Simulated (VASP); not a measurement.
# CuPt (R-3m) in VASP: single point with r2SCAN

Aim: the single point of CuPt with r2SCAN.

All numbers are computed with VASP 6.6.1; they aren't measurements. Logs are shortened: lines on timing, memory, paths and dates and some standing lists are left out, and cuts for length are marked.

**1. The structure**

Symmetry: R-3m, No. 166, trigonal system. Conventional cell: a = 2.725 Å, b = 2.725 Å, c = 12.733 Å, α = 90.00°, β = 90.00°, γ = 120.00°. Cu (site symmetry -3m) has 6 Pt at 2.64 Å and 6 Cu at 2.72 Å as nearest neighbours. Pt (site symmetry -3m) has 6 Cu at 2.64 Å and 6 Pt at 2.72 Å as nearest neighbours.

The cell comes from a database or a generator and needn't be the stable form of this composition.

**2. Single point, r2SCAN**

POSCAR

```
CuPt
1.0
    1.3622970000      0.7865230000      4.2444550000
   -1.3622970000      0.7865230000      4.2444550000
    0.0000000000     -1.5730450000      4.2444550000
Cu Pt
1 1
Direct
    0.0000000000      0.0000000000      0.0000000000
    0.5000000000      0.5000000000      0.5000000000
```

INCAR.step1

```
SYSTEM = CuPt
PREC = Accurate
ENCUT = 520
ISMEAR = 1
SIGMA = 0.1
LREAL = .FALSE.
LASPH = .TRUE.
NELM = 80
NBANDS = 18
GGA = PE
ALGO = Normal
EDIFF = 1E-4
LWAVE = .TRUE.
LCHARG = .FALSE.
```

INCAR.step2

```
SYSTEM = CuPt
PREC = Accurate
ENCUT = 520
EDIFF = 1E-6
ISMEAR = 1
SIGMA = 0.1
LREAL = .FALSE.
LASPH = .TRUE.
NELM = 80
ALGO = Normal
ISIF = 2
LWAVE = .FALSE.
LCHARG = .FALSE.
METAGGA = R2SCAN
LMIXTAU = .TRUE.
NBANDS = 18
ISTART = 1
```

KPOINTS

```
Automatic mesh
0
G
  8 8 8
  0 0 0
```

Potentials or basis: VASP PAW PBE potentials, release 64 (Cu, Pt).

On the command line:

```bash
cat potpaw_PBE.64/Cu/POTCAR potpaw_PBE.64/Pt/POTCAR > POTCAR
cp INCAR.step1 INCAR
mpirun -np 1 vasp_std > vasp.out
cp INCAR.step2 INCAR
mpirun -np 1 vasp_std > vasp.out
```

OUTCAR:

```text
SYSTEM = CuPt
   PREC = Accurate
   ENCUT = 520
   EDIFF = 1E-6
   ISMEAR = 1
   LREAL = .FALSE.
   LASPH = .TRUE.
   NELM = 80
   ISIF = 2
   METAGGA = R2SCAN
   ISTART = 1

 ion  position               nearest neighbor table
   1  0.000  0.000  0.000-   2 2.64   2 2.64   2 2.64   2 2.64   2 2.64   2 2.64
   2  0.500  0.500  0.500-   1 2.64   1 2.64   1 2.64   1 2.64   1 2.64   1 2.64

  LATTYP: Found a trigonal (rhomboedric) cell.
 ALAT       =     4.5265737366
 COS(alpha) =     0.8188515956

  Lattice vectors:

 A1 = (   1.3622970000,   0.7865230000,   4.2444550000)
 A2 = (  -1.3622970000,   0.7865230000,   4.2444550000)
 A3 = (   0.0000000000,  -1.5730450000,   4.2444550000)

Analysis of symmetry for initial positions (statically):
=====================================================================
 Subroutine PRICEL returns:
 Original cell was already a primitive cell.

 Routine SETGRP: Setting up the symmetry group for a
 trigonal (rhombohedral) supercell.

 Subroutine GETGRP returns: Found 12 space group operations
 (whereof 12 operations were pure point group operations)
 out of a pool of 12 trial point group operations.

The static configuration has the point symmetry D_3d.

Analysis of symmetry for dynamics (positions and initial velocities):
=====================================================================
 Subroutine PRICEL returns:
 Original cell was already a primitive cell.

 Routine SETGRP: Setting up the symmetry group for a
 trigonal (rhombohedral) supercell.

 Subroutine GETGRP returns: Found 12 space group operations
 (whereof 12 operations were pure point group operations)
 out of a pool of 12 trial point group operations.

The dynamic configuration has the point symmetry D_3d.

 Subroutine INISYM returns: Found 12 space group operations
 (whereof 12 operations are pure point group operations),
 and found     1 'primitive' translations

----------------------------------------------------------------------------------------

                                     Primitive cell

  volume of cell :      27.2870

  direct lattice vectors                    reciprocal lattice vectors
     1.362297000  0.786523000  4.244455000     0.367027161  0.211903196  0.078533819
    -1.362297000  0.786523000  4.244455000    -0.367027161  0.211903196  0.078533819
     0.000000000 -1.573045000  4.244455000     0.000000000 -0.423806392  0.078533869

  length of vectors
     4.526573737  4.526573737  4.526573629     0.431021417  0.431021417  0.431021376

  position of ions in fractional coordinates (direct lattice)
     0.000000000  0.000000000  0.000000000
     0.500000000  0.500000000  0.500000000

  ion indices of the primitive-cell ions
   primitive index   ion index
                 1           1
                 2           2

----------------------------------------------------------------------------------------

 KPOINTS: Automatic mesh

Automatic generation of k-mesh.
 Grid dimensions read from file:
 generate k-points for:    8    8    8

 Generating k-lattice:

  Cartesian coordinates                     Fractional coordinates (reciprocal lattice)
     0.045878395  0.026487899  0.009816727     0.125000000  0.000000000  0.000000000
    -0.045878395  0.026487899  0.009816727     0.000000000  0.125000000  0.000000000
     0.000000000 -0.052975799  0.009816734     0.000000000  0.000000000  0.125000000

  Length of vectors
     0.053877677  0.053877677  0.053877672

  Shift w.r.t. Gamma in fractional coordinates (k-lattice)
     0.000000000  0.000000000  0.000000000

 Subroutine IBZKPT returns following result:
 ===========================================

 Found     65 irreducible k-points:

 Following reciprocal coordinates:
            Coordinates               Weight
  0.000000  0.000000  0.000000      1.000000
  0.125000  0.000000  0.000000      6.000000
  0.250000  0.000000  0.000000      6.000000
  0.375000  0.000000 -0.000000      6.000000
  0.500000  0.000000  0.000000      3.000000
  0.125000  0.125000  0.000000      6.000000
[... 16 lines left out ...]
  0.250000  0.125000  0.125000      6.000000
  0.375000  0.125000  0.125000      6.000000
 [... further k-points ...]
   k-points           NKPTS =     65   k-points in BZ     NKDIM =     65   number of bands    NBANDS=     18
   number of dos      NEDOS =    301   number of ions     NIONS =      2
   total plane-waves  NPLWV =  46656
   dimension x,y,z NGX =    36 NGY =   36 NGZ =   36
   dimension x,y,z NGXF=    72 NGYF=   72 NGZF=   72
   ions per type =               1   1
   NGX,Y,Z   is equivalent  to a cutoff of  13.22, 13.22, 13.22 a.u.
   NGXF,Y,Z  is equivalent  to a cutoff of  26.44, 26.44, 26.44 a.u.
 SYSTEM =  CuPt
   PREC   = accura    normal or accurate (medium, high low for compatibility)
   ISTART =      1    job   : 0-new  1-cont  2-samecut
   ICHARG =      0    charge: 1-file 2-atom 10-const
   ISPIN  =      1    spin polarized calculation?
   LNONCOLLINEAR =      F non collinear calculations
   LSORBIT =      F    spin-orbit coupling
   LASPH  =      T    aspherical Exc in radial PAW
   ENCUT  =  520.0 eV  38.22 Ry    6.18 a.u.   8.42  8.42  8.42*2*pi/ulx,y,z
   NELM   =     80;   NELMIN=  2; NELMDL=  0     # of ELM steps
   EDIFF  = 0.1E-05   stopping-criterion for ELM
   LREAL  =      F    real-space projection
   EDIFFG = 0.1E-04   stopping-criterion for IOM
   NSW    =      0    number of steps for IOM
   IBRION =     -1    ionic relax: 0-MD 1-quasi-New 2-CG
   NFREE  =      0    steps in history (QN), initial steepest desc. (CG)
   ISIF   =      2    stress and relaxation
   ISYM   =      2    0-nonsym 1-usesym 2-fastsym
   POTIM  = 0.5000    time-step for ionic-motion
   TEBEG  =    0.0;   TEEND  =   0.0 temperature during run
   PSTRESS=    0.0 pullay stress
   NELECT =      21.0000    total number of electrons
   NUPDOWN=      -1.0000    fix difference up-down
   EMIN   =  10.00;   EMAX   =-10.00  energy-range for DOS
   EFERMI =   0.00;   METHOD = LEGACY
   ISMEAR =     1;   SIGMA  =   0.10  broadening in eV -4-tet -1-fermi 0-gaus
   EFERMI_NEDOS =   21; number of points for ismear=-14 and -15
   IALGO  =     38    algorithm
   IMIX   =      4    mixing-type and parameters
     AMIX     =   0.40;   BMIX     =  1.00
     AMIX_MAG =   1.60;   BMIX_MAG =  1.00
  volume/ion in A,a.u.               =      13.64        92.07
  Fermi-wavevector in a.u.,A,eV,Ry     =   1.500246  2.835054 30.623156  2.250739
  Thomas-Fermi vector in A             =   2.611771
   LORBIT       =      0    0 simple, 1 ext, 2 COOP (PROOUT), +10 PAW based schemes
   METAGGA = R2SCAN    functional components
   LHFCALC =     F    Hartree Fock is set to
   AEXX    =    0.0000 exact exchange contribution
   IVDW    =     0    specifies the selected vdW correction
   LEPSILON=     F    determine dielectric tensor
   LRPA    =     F    only Hartree local field effects (RPA)
 non-spin polarized calculation
 Methfessel and Paxton  Order N= 1 SIGMA  =   0.10
  energy-cutoff  :      520.00
  volume of cell :       27.29
 maximum number of plane-waves:       746
 NGX is ok and might be reduce to    36
   NGX = 17   NGY = 17   NGZ = 17

 number of electron      21.0000001 magnetization

 Free energy of the ion-electron system (eV)
  ---------------------------------------------------
  ext. energy  EPLUGINS =         0.00000000
  ---------------------------------------------------
  free energy    TOTEN  =       -62.67616233 eV

  energy without entropy =      -62.67567915  energy(sigma->0) =      -62.67600127

 E-fermi :   8.9533     XC(G=0): -14.0688

 val. band max:        8.9508437697   @ k =  -0.2500  -0.2500   0.1250
 cond. band min:       8.9720398277   @ k =   0.3750   0.1250   0.0000
 fundamental gap:      0.0211960580
 Fermi energy:         8.9532841851

 k-point     1 :       0.0000    0.0000    0.0000
  band No.  band energies     occupation
      1      -0.8437      2.00000
      2       2.7067      2.00000
      3       5.2896      2.00000
      4       5.2896      2.00000
      5       6.1813      2.00000
      6       6.1813      2.00000
[... 10 lines left out ...]
     17      28.6038      0.00000
     18      32.8325      0.00000

 k-point     2 :       0.1250    0.0000    0.0000
  band No.  band energies     occupation
      1      -0.2630      2.00000
      2       3.0967      2.00000
      3       5.0069      2.00000
      4       5.6760      2.00000
      5       5.8873      2.00000
      6       6.2892      2.00000
[... 10 lines left out ...]
     17      28.1113      0.00000
     18      30.1597      0.00000

 k-point     3 :       0.2500    0.0000    0.0000
  band No.  band energies     occupation
      1       1.2240      2.00000
      2       3.7040      2.00000
      3       4.8476      2.00000
      4       5.0183      2.00000
      5       6.2598      2.00000
      6       6.3496      2.00000
[... 10 lines left out ...]
     17      26.9392      0.00000
     18      29.4291      0.00000

 k-point     4 :       0.3750    0.0000   -0.0000
  band No.  band energies     occupation
      1       2.3536      2.00000
      2       3.8038      2.00000
      3       4.4722      2.00000
      4       5.7282      2.00000
      5       5.9149      2.00000
      6       6.3025      2.00000
[... 10 lines left out ...]
     17      25.7617      0.00000
     18      26.6077      0.00000

 k-point     5 :       0.5000    0.0000    0.0000
  band No.  band energies     occupation
      1       2.3767      2.00000
      2       3.6910      2.00000
      3       5.2711      2.00000
      4       5.5748      2.00000
      5       5.7702      2.00000
      6       6.3771      2.00000
[... 10 lines left out ...]
     17      25.1885      0.00000
     18      25.2492      0.00000

 k-point     6 :       0.1250    0.1250    0.0000
  band No.  band energies     occupation
      1      -0.2179      2.00000
      2       3.0913      2.00000
      3       5.0232      2.00000
      4       5.6811      2.00000
      5       5.8948      2.00000
      6       6.2823      2.00000
[... 10 lines left out ...]
     17      28.3772      0.00000
     18      29.8994      0.00000

 k-point     7 :       0.2500    0.1250   -0.0000
  band No.  band energies     occupation
      1       0.8845      2.00000
      2       3.7405      2.00000
      3       4.5596      2.00000
      4       5.2113      2.00000
      5       6.1556      2.00000
      6       6.2861      2.00000
[... 10 lines left out ...]
     17      27.8705      0.00000
     18      30.0738      0.00000

 k-point     8 :       0.3750    0.1250    0.0000
  band No.  band energies     occupation
      1       2.5207      2.00000
      2       3.8390      2.00000
      3       4.5246      2.00000
      4       5.0468      2.00000
      5       5.8883      2.00000
      6       5.9962      2.00000
[... 10 lines left out ...]
     17      24.8508      0.00000
     18      29.1488      0.00000
[... 229 lines left out ...]
     17      26.9177      0.00000
     18      28.4484      0.00000

 k-point    20 :      -0.3750    0.3750    0.0000
  band No.  band energies     occupation
      1       3.4540      2.00000
      2       3.9659      2.00000
      3       4.6004      2.00000
      4       4.9214      2.00000
      5       5.7695      2.00000
      6       6.6414      2.00000
[... 10 lines left out ...]
     17      24.8842      0.00000
     18      25.2797      0.00000

 k-point    21 :       0.5000    0.5000    0.0000
  band No.  band energies     occupation
      1       2.0930      2.00000
      2       2.8935      2.00000
      3       4.2140      2.00000
      4       5.7785      2.00000
      5       6.3499      2.00000
      6       7.5576      2.00000
[... 10 lines left out ...]
     17      27.2483      0.00000
     18      28.3593      0.00000

 k-point    22 :       0.1250    0.1250    0.1250
  band No.  band energies     occupation
      1      -0.7015      2.00000
      2       2.7184      2.00000
      3       5.3238      2.00000
      4       5.3238      2.00000
      5       6.2315      2.00000
      6       6.2315      2.00000
[... 10 lines left out ...]
     17      28.8563      0.00000
     18      32.1957      0.00000

 k-point    23 :       0.2500    0.1250    0.1250
  band No.  band energies     occupation
      1      -0.0273      2.00000
      2       3.1065      2.00000
      3       5.0227      2.00000
      4       5.7439      2.00000
      5       5.9403      2.00000
      6       6.3891      2.00000
[... 10 lines left out ...]
     17      28.4505      0.00000
     18      30.1401      0.00000

 k-point    24 :       0.3750    0.1250    0.1250
  band No.  band energies     occupation
      1       1.5164      2.00000
      2       3.6514      2.00000
      3       4.8531      2.00000
      4       5.1763      2.00000
      5       5.9248      2.00000
      6       6.5364      2.00000
[... 10 lines left out ...]
     17      27.5553      0.00000
     18      29.0692      0.00000

 [... further k-points ...]

------------------------ aborting loop because EDIFF is reached ----------------------------------------

  FORCE on cell =-STRESS in cart. coord.  units (eV):
  Direction    XX          YY          ZZ          XY          YZ          ZX
  --------------------------------------------------------------------------------------
  -------------------------------------------------------------------------------------
  Total        0.1302920      0.1302920     -0.0444490      0.0000000     -0.0000000      0.0000000
  in kB        7.6501853      7.6501878     -2.6098520      0.0000000     -0.0000002      0.0000000
  external PRESSURE =       4.2301737 kB  Pullay stress =       0.0000000 kB

 VOLUME and BASIS-vectors are now :
 -----------------------------------------------------------------------------
  energy-cutoff  :      520.00
  volume of cell :       27.29
      direct lattice vectors                 reciprocal lattice vectors
     1.362297000  0.786523000  4.244455000     0.367027161  0.211903196  0.078533819
    -1.362297000  0.786523000  4.244455000    -0.367027161  0.211903196  0.078533819
     0.000000000 -1.573045000  4.244455000     0.000000000 -0.423806392  0.078533869

 POSITION                                       TOTAL-FORCE (eV/Angst)
 -----------------------------------------------------------------------------------
      0.00000      0.00000      0.00000        -0.000000     -0.000000      0.000000
      0.00000      0.00000      6.36668         0.000000      0.000000     -0.000000
 -----------------------------------------------------------------------------------
    total drift:                                0.000000      0.000000      0.000000

  FREE ENERGIE OF THE ION-ELECTRON SYSTEM (eV)
  ---------------------------------------------------
  free  energy   TOTEN  =       -62.6761623348 eV

  energy  without entropy=      -62.6756791471  energy(sigma->0) =      -62.67600127
```

It used 210 s of CPU time on 1 thread of Intel Xeon 6975P-C (shared host), which was overloaded at the time.

Results:

| Quantity | Value |
| --- | --- |
| Free energy | -62.6762 eV |
| Pressure | 0.4 GPa |
| Band gap on the k mesh | none (metal or under the smearing width) |

Stress tensor (GPa, compression positive):
```
 0.77  0.00  0.00
 0.00  0.77  0.00
 0.00  0.00 -0.26
```

Caveat: the PAW data sets were made with another functional, which shifts forces and pressure a little.
